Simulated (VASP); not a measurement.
# ZnFe (P4/mmm) in VASP: notebook, part 2 of 2

VASP 6.6.1. The steps go on from the part before.

### 4 Single point, r2SCAN, collinear spin, ferromagnetic start

Contents of POSCAR:

```
ZnFe
1.0
    2.5416021500      0.0000000000      0.0000000000
    0.0000000000      2.5416021500      0.0000000000
    0.0000000000      0.0000000000      3.8701513400
Zn Fe
1 1
Direct
    0.5000000000      0.5000000000      0.5000000000
    0.0000000000      0.0000000000      0.0000000000
```

Contents of INCAR.step1:

```
SYSTEM = ZnFe
PREC = Accurate ; ENCUT = 520
ISMEAR = -1 ; SIGMA = 0.08
LREAL = .FALSE. ; LASPH = .TRUE.
NELM = 150 ; ISPIN = 2
MAGMOM = 0 3.78 ; NUPDOWN = 3.78
LMAXMIX = 4 ; NBANDS = 21
GGA = PE ; ALGO = Normal
EDIFF = 1E-4 ; LWAVE = .TRUE.
LCHARG = .FALSE.
```

Contents of INCAR.step2:

```
SYSTEM = ZnFe
PREC = Accurate ; ENCUT = 520
EDIFF = 1E-6 ; ISMEAR = -1
SIGMA = 0.08 ; LREAL = .FALSE.
LASPH = .TRUE. ; NELM = 150
ALGO = Normal ; ISIF = 2
LWAVE = .FALSE. ; LCHARG = .FALSE.
ISPIN = 2 ; MAGMOM = 0 3.78
LORBIT = 11 ; NUPDOWN = 3.78
LMAXMIX = 4 ; METAGGA = R2SCAN
LMIXTAU = .TRUE. ; NBANDS = 21
ISTART = 1
```

Contents of KPOINTS:

```
Automatic mesh
0
G
  11 11 8
  0 0 0
```

Potentials or basis: VASP PAW PBE potentials, release 64 (Zn, Fe).

Launch:

```console
$ cat potpaw_PBE.64/Zn/POTCAR potpaw_PBE.64/Fe/POTCAR > POTCAR
$ cp INCAR.step1 INCAR
$ mpirun -np 1 vasp_std > vasp.out
$ cp INCAR.step2 INCAR
$ mpirun -np 1 vasp_std > vasp.out
```

OUTCAR:

```text
SYSTEM = ZnFe
   PREC = Accurate
   ENCUT = 520
   EDIFF = 1E-6
   ISMEAR = -1
   LREAL = .FALSE.
   LASPH = .TRUE.
   NELM = 150
   ISIF = 2
   ISPIN = 2
   LORBIT = 11
   NUPDOWN = 3.78
   METAGGA = R2SCAN
   ISTART = 1

 ion  position               nearest neighbor table
   1  0.500  0.500  0.500-   2 2.64   2 2.64   2 2.64   2 2.64   2 2.64   2 2.64   2 2.64   2 2.64

   2  0.000  0.000  0.000-   1 2.64   1 2.64   1 2.64   1 2.64   1 2.64   1 2.64   1 2.64   1 2.64

  LATTYP: Found a simple tetragonal cell.
 ALAT       =     2.5416021500
 C/A-ratio  =     1.5227211466

  Lattice vectors:

 A1 = (   2.5416021500,   0.0000000000,   0.0000000000)
 A2 = (   0.0000000000,   2.5416021500,   0.0000000000)
[... 1369 lines left out ...]
  energy-cutoff  :      520.00
  volume of cell :       25.00
      direct lattice vectors                 reciprocal lattice vectors
     2.541602150  0.000000000  0.000000000     0.393452610  0.000000000  0.000000000
     0.000000000  2.541602150  0.000000000     0.000000000  0.393452610  0.000000000
     0.000000000  0.000000000  3.870151340     0.000000000  0.000000000  0.258387828

 POSITION                                       TOTAL-FORCE (eV/Angst)
 -----------------------------------------------------------------------------------
      1.27080      1.27080      1.93508         0.000000      0.000000      0.000000
      0.00000      0.00000      0.00000         0.000000      0.000000      0.000000
 -----------------------------------------------------------------------------------
    total drift:                               -0.000000      0.000000      0.000000

  FREE ENERGIE OF THE ION-ELECTRON SYSTEM (eV)
  ---------------------------------------------------
  free  energy   TOTEN  =       -22.4426741822 eV

  energy  without entropy=      -22.4146102373  energy(sigma->0) =      -22.42864221

 total charge

# of ion       s       p       d       tot
------------------------------------------
    1        0.636   0.661   9.726  11.023
    2        0.449   0.550   6.001   7.000
--------------------------------------------------
tot          1.085   1.211  15.727  18.023

 magnetization (x)

# of ion       s       p       d       tot
------------------------------------------
    1        0.010   0.069   0.057   0.136
    2        0.052   0.105   3.317   3.474
--------------------------------------------------
tot          0.062   0.174   3.375   3.610
```

OUTCAR.step1:

```text
SYSTEM = ZnFe
   PREC = Accurate
   ENCUT = 520
   ISMEAR = -1
   LREAL = .FALSE.
   LASPH = .TRUE.
[... 1397 lines left out ...]
      1.27080      1.27080      1.93508         0.000000      0.000000      0.000000
      0.00000      0.00000      0.00000         0.000000      0.000000      0.000000
 -----------------------------------------------------------------------------------
    total drift:                               -0.000000      0.000000      0.000000

  FREE ENERGIE OF THE ION-ELECTRON SYSTEM (eV)
  ---------------------------------------------------
  free  energy   TOTEN  =        -8.2497429470 eV

  energy  without entropy=       -8.2143888081  energy(sigma->0) =       -8.23206588
```

OSZICAR.step1:

```text
N       E                     dE             d eps       ncg     rms          rms(c)
DAV:   1     0.103716124378E+03    0.10372E+03   -0.91946E+03  9630   0.138E+03
DAV:   2    -0.367182796365E+01   -0.10739E+03   -0.99571E+02  8930   0.255E+02
DAV:   3    -0.955805315035E+01   -0.58862E+01   -0.57930E+01 10158   0.638E+01
DAV:   4    -0.960226637536E+01   -0.44213E-01   -0.44200E-01  9708   0.539E+00
DAV:   5    -0.960255502791E+01   -0.28865E-03   -0.28865E-03 10161   0.431E-01    0.127E+01
DAV:   6    -0.883319533602E+01    0.76936E+00   -0.84495E+00 10090   0.467E+01    0.127E+01
DAV:   7    -0.828254450683E+01    0.55065E+00   -0.16072E+00 11000   0.370E+01    0.600E+00
DAV:   8    -0.826687361341E+01    0.15671E-01   -0.82093E-02 10388   0.342E+00    0.263E+00
DAV:   9    -0.825043896083E+01    0.16435E-01   -0.23455E-02 13016   0.297E+00    0.623E-01
DAV:  10    -0.824987509765E+01    0.56386E-03   -0.23922E-03 11892   0.102E+00    0.116E-01
DAV:  11    -0.824974141141E+01    0.13369E-03   -0.25568E-04  9290   0.245E-01    0.511E-02
DAV:  12    -0.824974294698E+01   -0.15356E-05   -0.31165E-05  4975   0.639E-02
   1 F= -.82497429E+01 E0= -.82320659E+01  d E =-.353541E-01  mag=     3.7800
```

It took 3.2 min on 1 thread of Intel Xeon 6975P-C (Granite Rapids), shared host; peak memory 0.21 GiB.

Results:

- Free energy: -22.4427 eV
- Pressure: 15.2 GPa
- Net moment: 3.78 μB per cell
- Site moments: Zn +0.14; Fe +3.47 μB
- Valence electrons inside the program's atomic spheres: Zn 11.02; Fe 7.00

Caveat: the cell stands under pressure; the PAW data sets were made with another functional, which shifts forces and pressure a little; the total moment is fixed, so each spin has its own Fermi level and the state may be an excited one.

### 5 Overview

```tsv
fixed moment (μB)	pressure (GPa)	moment (μB)
2.77	3.0	2.77
3.15	7.0	3.15
3.78	15.2	3.78
```

Alike in all rows: task single point; level r2SCAN; potentials or basis VASP PAW PBE potentials, release 64 (Zn, Fe); spin collinear, ferromagnetic start; cell as given; k mesh 11 × 11 × 8; cutoff (eV) 520; smearing fermi-dirac 0.08 eV.

Caveats: the PAW data sets were made with another functional, which shifts forces and pressure a little; the total moment is fixed, so each spin has its own Fermi level and the state may be an excited one; the cell stands under pressure (at least some runs).

Absolute energies hang on the potentials; compare differences alone.
